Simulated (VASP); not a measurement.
A run of VASP 6.6.1 is set up as follows.

INCAR

```
PREC = Accurate
ENCUT = 520
EDIFF = 1E-6
ISMEAR = 0
SIGMA = 0.01
LREAL = False
LASPH = True
NELM = 100
ALGO = Fast
ISIF = 2
LWAVE = False
LCHARG = False
NBANDS = 47
```

File KPOINTS:

```
Automatic mesh
0
Gamma
  4 4 4
```

POSCAR

```
TlSbO3
1.0
    2.6665210000      1.5395160000      7.2458500000
   -2.6665210000      1.5395160000      7.2458500000
    0.0000000000     -3.0790330000      7.2458500000
Tl Sb O
2 2 6
Direct
    0.6213950000      0.6213950000      0.6213950000
    0.3786050000      0.3786050000      0.3786050000
    0.8332970000      0.8332970000      0.8332970000
    0.1667030000      0.1667030000      0.1667030000
    0.8304580000      0.4486950000      0.0678390000
    0.4486950000      0.0678390000      0.8304580000
    0.0678390000      0.8304580000      0.4486950000
    0.1695420000      0.5513050000      0.9321610000
    0.9321610000      0.1695420000      0.5513050000
    0.5513050000      0.9321610000      0.1695420000
```

Potentials or basis: VASP PAW LDA potentials, release 64 (Tl_d, Sb, O).

Launch:

```bash
$ cat potpaw_LDA.64/Tl_d/POTCAR potpaw_LDA.64/Sb/POTCAR potpaw_LDA.64/O/POTCAR > POTCAR
$ mpirun -np 1 vasp_std > vasp.out
```

Q: Estimate the pressure.

A: -1.7 GPa.

Q: Estimate the largest force.

A: 0.311 eV/Å.

Forces on the atoms (eV/Å):
```
Tl   0.000  0.000 -0.311
Tl   0.000  0.000  0.311
Sb   0.000  0.000  0.007
Sb   0.000  0.000 -0.007
O   -0.076 -0.087 -0.154
O   -0.038  0.109 -0.154
O    0.113 -0.022 -0.154
O    0.076  0.087  0.154
O   -0.113  0.022  0.154
O    0.038 -0.109  0.154
```

Timing: the LDA single point behind this (10 atoms in its input) needed 4.7 min (wall time) on one MPI rank of Intel Xeon Platinum 8259CL (Skylake/Cascade Lake). The host was shared, so the time is rough.
